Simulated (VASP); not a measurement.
# ZrHg (P4/mmm) in VASP: a series of runs, part 2 of 2

VASP 6.6.1.

## (5) Single point, PBEsol (uniaxial strain along c: +4.5 %)

INCAR

```
PREC = Accurate
ENCUT = 520
EDIFF = 1E-6
ISMEAR = 0
SIGMA = 0.1
LREAL = F
LASPH = T
NELM = 100
ALGO = Fast
ISIF = 2
LWAVE = F
LCHARG = F
GGA = PS
NBANDS = 19
```

KPOINTS

```
regular mesh
0
Gamma
  14 14 10
```

POSCAR

```
ZrHg
1.0
    3.0678410842      0.0000000000      0.0000000000
    0.0000000000      3.0678410842      0.0000000000
    0.0000000000      0.0000000000      4.4443723709
Zr Hg
1 1
Direct
    0.5000000000      0.5000000000      0.5000000000
    0.0000000000      0.0000000000      0.0000000000
```

Potentials or basis: VASP PAW PBE potentials, release 64 (Zr_sv, Hg).

Command:

```bash
$ cat potpaw_PBE.64/Zr_sv/POTCAR potpaw_PBE.64/Hg/POTCAR > POTCAR
$ mpirun -np 1 vasp_std > vasp.out
```

OUTCAR:

```text
PREC = Accurate
   ENCUT = 520
   EDIFF = 1E-6
   ISMEAR = 0
   LREAL = F
   LASPH = T
   NELM = 100
   ISIF = 2
   GGA = PS

 ion  position               nearest neighbor table
   1  0.500  0.500  0.500-   2 3.11   2 3.11   2 3.11   2 3.11   2 3.11   2 3.11   2 3.11   2 3.11

   2  0.000  0.000  0.000-   1 3.11   1 3.11   1 3.11   1 3.11   1 3.11   1 3.11   1 3.11   1 3.11

  LATTYP: Found a simple tetragonal cell.
 ALAT       =     3.0678410842
 C/A-ratio  =     1.4486970638

  Lattice vectors:

[... 192 lines left out ...]
      4     -19.5172      2.00000
      5      -2.0105      2.00000
      6      -1.3698      2.00000
[... 505 lines left out ...]
      6      -0.6638      2.00000
[... 11 lines left out ...]
     18      14.8731      0.00000
     19      16.9520      0.00000

 [... further k-points ...]
[... 5 lines left out ...]
  --------------------------------------------------------------------------------------
  -------------------------------------------------------------------------------------
  Total       -0.2520213     -0.2520213     -1.3309319      0.0000000     -0.0000000     -0.0000000
  in kB       -9.6532085     -9.6532085    -50.9788755      0.0000000     -0.0000000     -0.0000000
  external PRESSURE =     -23.4284308 kB  Pullay stress =       0.0000000 kB

 VOLUME and BASIS-vectors are now :
 -----------------------------------------------------------------------------
  energy-cutoff  :      520.00
  volume of cell :       41.83
      direct lattice vectors                 reciprocal lattice vectors
     3.067841084  0.000000000  0.000000000     0.325962125  0.000000000  0.000000000
     0.000000000  3.067841084  0.000000000     0.000000000  0.325962125  0.000000000
     0.000000000  0.000000000  4.444372371     0.000000000  0.000000000  0.225003649

 POSITION                                       TOTAL-FORCE (eV/Angst)
 -----------------------------------------------------------------------------------
      1.53392      1.53392      2.22219         0.000000      0.000000      0.000000
      0.00000      0.00000      0.00000         0.000000      0.000000      0.000000
 -----------------------------------------------------------------------------------
    total drift:                                0.000000      0.000000     -0.000000

  FREE ENERGIE OF THE ION-ELECTRON SYSTEM (eV)
  ---------------------------------------------------
  free  energy   TOTEN  =       -10.2325321341 eV

  energy  without entropy=      -10.2225809613  energy(sigma->0) =      -10.22755655
```

It took 83 s on 1 thread of Intel Xeon Platinum 8488C (Sapphire Rapids), shared host; peak memory 0.29 GiB.

Results:

```
Free energy            : -10.2325 eV
Pressure               : -2.3 GPa
Band gap on the k mesh : zero (band 12 reaches 7.94 eV, above the bottom of band 13 at 6.31 eV)
```

Levels at points of the mesh, in eV from the Fermi level:
```tsv
k point	band 8	band 9	band 10	band 11	band 12	band 13	band 14	band 15	band 16	band 17
(0.00, 0.00, 0.00)	-6.98	-6.98	-6.50	-1.03	-0.97	0.73	3.40	3.40	4.65	7.54
(0.50, 0.00, 0.00)	-7.08	-6.81	-3.59	-3.36	-1.76	-0.65	1.98	3.32	6.37	6.54
(0.50, 0.50, 0.00)	-7.41	-5.87	-2.65	0.79	0.79	1.38	1.38	2.12	4.03	6.17
(0.00, 0.00, 0.50)	-6.89	-6.51	-6.49	-4.57	-1.27	0.59	2.31	2.31	4.59	11.65
(0.50, 0.00, 0.50)	-7.08	-6.90	-4.00	-1.46	-0.65	-0.02	2.50	2.81	3.56	4.57
(0.50, 0.50, 0.50)	-6.81	-5.87	-2.81	-1.93	-1.93	0.43	2.53	6.27	6.76	6.76
```

Caveat: the cell differs from its parent crystal (uniaxial strain along c: +4.5 %); the PAW data sets were made with another functional, which shifts forces and pressure a little; spin-orbit coupling is left out, which moves the levels of the heavy elements.

## (6) Relaxation of shape and atoms at fixed volume, PBEsol (volume scaled by 1.03)

INCAR

```
ALGO = Fast
EDIFF = 1E-7
EDIFFG = -0.01
ENCUT = 600
GGA = PS
IBRION = 2
ISIF = 4
ISMEAR = 0
LASPH = True
LCHARG = False
LREAL = False
LWAVE = False
NELM = 80
NSW = 50
PREC = Accurate
SIGMA = 0.1
```

KPOINTS

```
k-points
0
Gamma
  14 14 10
```

POSCAR

```
ZrHg
1.0
    3.1334692340      0.0000000000      0.0000000000
    0.0000000000      3.1334692340      0.0000000000
    0.0000000000      0.0000000000      4.2950994836
Zr Hg
1 1
Direct
    0.5000000000      0.5000000000      0.5000000000
    0.0000000000      0.0000000000      0.0000000000
```

Potentials or basis: VASP PAW PBE potentials, release 64 (Zr_sv, Hg).

Command:

```bash
$ cat potpaw_PBE.64/Zr_sv/POTCAR potpaw_PBE.64/Hg/POTCAR > POTCAR
$ mpirun -np 1 vasp_std > vasp.out
```

It took 10 min on 1 thread of Oxide Virtual Turin-like, shared host; peak memory 0.31 GiB.

Results (log left out):

| Item | Value |
| --- | --- |
| Free energy | -10.2486 eV |
| Energy gained by relaxing | 0.1 meV/atom |
| Ionic steps | 3 |
| Pressure after relaxing | -2.8 GPa |
| Band gap on the k mesh | zero (band 12 reaches 7.65 eV, above the bottom of band 13 at 6.28 eV) |

Step by step:
```csv
step,energy change (eV),largest force (eV/Å),pressure (GPa),volume (Å³)
1,0.0000,0.0000,-2.83,42.17
2,-0.0001,0.0000,-2.81,42.17
3,-0.0002,0.0000,-2.78,42.17
```

Final structure:
```
CELL_PARAMETERS angstrom
3.14029 0.00000 0.00000
0.00000 3.14029 0.00000
0.00000 0.00000 4.27646
ATOMIC_POSITIONS crystal
Zr 0.50000 0.50000 0.50000
Hg 0.00000 0.00000 0.00000
```

Levels at points of the mesh, in eV from the Fermi level:
| k point | band 10 | band 11 | band 12 | band 13 | band 14 | band 15 |
| --- | --- | --- | --- | --- | --- | --- |
| (0.00, 0.00, 0.00) | -6.59 | -0.85 | -0.65 | 1.33 | 3.28 | 3.28 |
| (0.50, 0.00, 0.00) | -3.66 | -3.64 | -1.46 | -0.59 | 1.77 | 3.10 |
| (0.50, 0.50, 0.00) | -2.86 | 0.56 | 0.56 | 1.56 | 1.56 | 1.87 |
| (0.00, 0.00, 0.50) | -6.30 | -4.46 | -1.15 | 1.11 | 1.98 | 1.98 |
| (0.50, 0.00, 0.50) | -4.20 | -1.34 | -0.51 | -0.11 | 2.46 | 2.97 |
| (0.50, 0.50, 0.50) | -2.70 | -2.05 | -2.05 | 0.00 | 2.70 | 5.81 |

Caveat: the cell differs from its parent crystal (volume scaled by 1.03); the PAW data sets were made with another functional, which shifts forces and pressure a little; spin-orbit coupling is left out, which moves the levels of the heavy elements.

## (7) Relaxation of shape and atoms at fixed volume, PBEsol (volume scaled by 1.06)

INCAR

```
SYSTEM = ZrHg
  PREC = Accurate
  ENCUT = 600
  EDIFF = 1E-6
  ISMEAR = 0
  SIGMA = 0.1
  LREAL = .False.
  LASPH = .True.
  NELM = 100
  ALGO = Fast
  ISIF = 4
  LWAVE = .False.
  LCHARG = .False.
  GGA = PS
  IBRION = 2
  NSW = 50
  EDIFFG = -0.01
```

KPOINTS

```
regular mesh
0
Gamma
  14 14 10
  0 0 0
```

POSCAR

```
ZrHg
1.0
    3.1684631215      0.0000000000      0.0000000000
    0.0000000000      3.1684631215      0.0000000000
    0.0000000000      0.0000000000      4.3231014241
Zr Hg
1 1
Direct
    0.5000000000      0.5000000000      0.5000000000
    0.0000000000      0.0000000000      0.0000000000
```

Potentials or basis: VASP PAW PBE potentials, release 64 (Zr_sv, Hg).

Command:

```bash
$ cat potpaw_PBE.64/Zr_sv/POTCAR potpaw_PBE.64/Hg/POTCAR > POTCAR
$ mpirun -np 1 vasp_std > vasp.out
```

OUTCAR:

```text
SYSTEM = ZrHg
   PREC = Accurate
   ENCUT = 600
   EDIFF = 1E-6
   ISMEAR = 0
   LREAL = .False.
   LASPH = .True.
   NELM = 100
   ISIF = 4
   GGA = PS
   IBRION = 2
   NSW = 50
   EDIFFG = -0.01

 ion  position               nearest neighbor table
   1  0.500  0.500  0.500-   2 3.11   2 3.11   2 3.11   2 3.11   2 3.11   2 3.11   2 3.11   2 3.11

   2  0.000  0.000  0.000-   1 3.11   1 3.11   1 3.11   1 3.11   1 3.11   1 3.11   1 3.11   1 3.11

  LATTYP: Found a simple tetragonal cell.
 ALAT       =     3.1684631215
 C/A-ratio  =     1.3644158882

  Lattice vectors:

 A1 = (   3.1684631215,   0.0000000000,   0.0000000000)
 A2 = (   0.0000000000,   3.1684631215,   0.0000000000)
 A3 = (   0.0000000000,   0.0000000000,   4.3231014241)

Analysis of symmetry for initial positions (statically):
=====================================================================
 Subroutine PRICEL returns:
 Original cell was already a primitive cell.

 Routine SETGRP: Setting up the symmetry group for a
 simple tetragonal supercell.

[... 171 lines left out ...]
------------------------ aborting loop because EDIFF is reached ----------------------------------------

  FORCE on cell =-STRESS in cart. coord.  units (eV):
  Direction    XX          YY          ZZ          XY          YZ          ZX
  --------------------------------------------------------------------------------------
  -------------------------------------------------------------------------------------
  Total       -1.4731743     -1.4731743     -1.5835174      0.0000000      0.0000000      0.0000000
  in kB      -54.3841024    -54.3841024    -58.4575587      0.0000000      0.0000000      0.0000000
  external PRESSURE =     -55.7419212 kB  Pullay stress =       0.0000000 kB
[... 59 lines left out ...]
--------------------------------------- Ionic step        3  -------------------------------------------

 number of electron      24.0000001 magnetization

 Free energy of the ion-electron system (eV)
  ---------------------------------------------------
  ext. energy  EPLUGINS =         0.00000000
  ---------------------------------------------------
  free energy    TOTEN  =       -10.21677898 eV

  energy without entropy =      -10.20447240  energy(sigma->0) =      -10.21062569

 E-fermi :   6.5688     XC(G=0): -11.5600

 val. band max:        6.5595249979   @ k =   0.4286   0.0714   0.4000
 cond. band min:       6.5694097702   @ k =   0.2143   0.1429   0.4000
 fundamental gap:      0.0098847723
 Fermi energy:         6.5687900612

 k-point     1 :       0.0000    0.0000    0.0000
  band No.  band energies     occupation
      1     -42.3996      2.00000
      2     -20.5648      2.00000
      3     -20.1062      2.00000
      4     -20.1062      2.00000
      5      -2.0604      2.00000
      6      -1.4689      2.00000
[... 433 lines left out ...]
      3     -20.4922      2.00000
      4     -20.2805      2.00000
      5      -0.9009      2.00000
      6      -0.8880      2.00000
[... 8 lines left out ...]
     15       8.7837      0.00000
     16      11.0144      0.00000

 [... further k-points ...]
[... 5 lines left out ...]
  --------------------------------------------------------------------------------------
  -------------------------------------------------------------------------------------
  Total       -1.4968971     -1.4968971     -1.4984141      0.0000000      0.0000000      0.0000000
  in kB      -55.2598607    -55.2598607    -55.3158617      0.0000000      0.0000000      0.0000000
  external PRESSURE =     -55.2785277 kB  Pullay stress =       0.0000000 kB
[... 17 lines left out ...]
  FREE ENERGIE OF THE ION-ELECTRON SYSTEM (eV)
  ---------------------------------------------------
  free  energy   TOTEN  =       -10.2167789754 eV

  energy  without entropy=      -10.2044723992  energy(sigma->0) =      -10.21062569

 reached required accuracy - stopping structural energy minimisation
```

OSZICAR:

```text
N       E                     dE             d eps       ncg     rms          rms(c)
DAV:   1     0.217824921972E+03    0.21782E+03   -0.14506E+04  6928   0.167E+03
DAV:   2    -0.122089148418E+01   -0.21905E+03   -0.21558E+03  8360   0.421E+02
DAV:   3    -0.107639849869E+02   -0.95431E+01   -0.94647E+01 12224   0.791E+01
[... 26 lines left out ...]
RMM:   3    -0.102167655603E+02    0.61044E-03   -0.11105E-03  7475   0.267E-01    0.354E-02
RMM:   4    -0.102167713421E+02   -0.57818E-05   -0.23573E-04  8040   0.100E-01    0.228E-02
RMM:   5    -0.102167767959E+02   -0.54538E-05   -0.62309E-05  8034   0.391E-02    0.109E-02
RMM:   6    -0.102167784498E+02   -0.16540E-05   -0.16387E-05  6562   0.197E-02    0.247E-03
RMM:   7    -0.102167789754E+02   -0.52557E-06   -0.61020E-06  5757   0.110E-02
   3 F= -.10216779E+02 E0= -.10210626E+02  d E =-.288203E-03
```

CONTCAR:

```text
ZrHg
   1.00000000000000
     3.1768487944948776    0.0000000000000000    0.0000000000000000
     0.0000000000000000    3.1768487944948776    0.0000000000000000
     0.0000000000000000    0.0000000000000000    4.3003088574353532
  Zr              Hg
     1     1
Direct
     0.5000000000000000    0.5000000000000000    0.5000000000000000
     0.0000000000000000    0.0000000000000000    0.0000000000000000

  0.00000000E+00  0.00000000E+00  0.00000000E+00
  0.00000000E+00  0.00000000E+00  0.00000000E+00
```

Run time: 8.4 min. Hardware: 1 thread of Oxide Virtual Turin-like, shared host; peak memory 0.31 GiB.

What came out:

* Free energy: -10.2168 eV
* Energy gained by relaxing: 0.1 meV/atom
* Ionic steps: 3
* Pressure after relaxing: -5.5 GPa
* Band gap on the k mesh: zero (band 12 reaches 7.34 eV, above the bottom of band 13 at 6.03 eV)

Step by step:
```
step  energy change (eV)  largest force (eV/Å)  pressure (GPa)  volume (Å³)
   1              0.0000                0.0000           -5.57        43.40
   2             -0.0002                0.0000           -5.57        43.40
   3             -0.0003                0.0000           -5.53        43.40
```

Final structure:
```xyz
2
Lattice="3.1768 0.0000 0.0000 0.0000 3.1768 0.0000 0.0000 0.0000 4.3003" Properties=species:S:1:pos:R:3 pbc="T T T"
Zr    1.5884    1.5884    2.1502
Hg    0.0000    0.0000    0.0000
```

Caveat: the cell differs from its parent crystal (volume scaled by 1.06); the PAW data sets were made with another functional, which shifts forces and pressure a little; spin-orbit coupling is left out, which moves the levels of the heavy elements.

## (8) The runs side by side

| task | cell | cutoff (eV) | gap on the mesh (eV) | pressure (GPa) |
| --- | --- | --- | --- | --- |
| single point | a = 3.173, b = 3.173, c = 4.062 Å, 2 atoms | 520 | none | 1.3 |
| single point | a = 3.091, b = 3.091, c = 4.317 Å, 2 atoms | 520 | none | -0.6 |
| single point | a = 3.050, b = 3.050, c = 4.444 Å, 2 atoms | 520 | none | -1.1 |
| single point | a = 3.068, b = 3.068, c = 4.444 Å, 2 atoms | 520 | none | -2.3 |
| relaxation of shape and atoms at fixed volume | relaxed from a = 3.133, b = 3.133, c = 4.295 Å, 2 atoms | 600 | none | -2.8 |
| relaxation of shape and atoms at fixed volume | relaxed from a = 3.168, b = 3.168, c = 4.323 Å, 2 atoms | 600 | none | -5.5 |

Alike in all rows: level PBEsol; potentials or basis VASP PAW PBE potentials, release 64 (Zr_sv, Hg); no spin polarisation; k mesh 14 × 14 × 10; smearing gaussian 0.1 eV.

Caveats: the PAW data sets were made with another functional, which shifts forces and pressure a little; spin-orbit coupling is left out, which moves the levels of the heavy elements.

Total energies depend on the potentials used, so only differences within one code and one set of settings carry meaning.
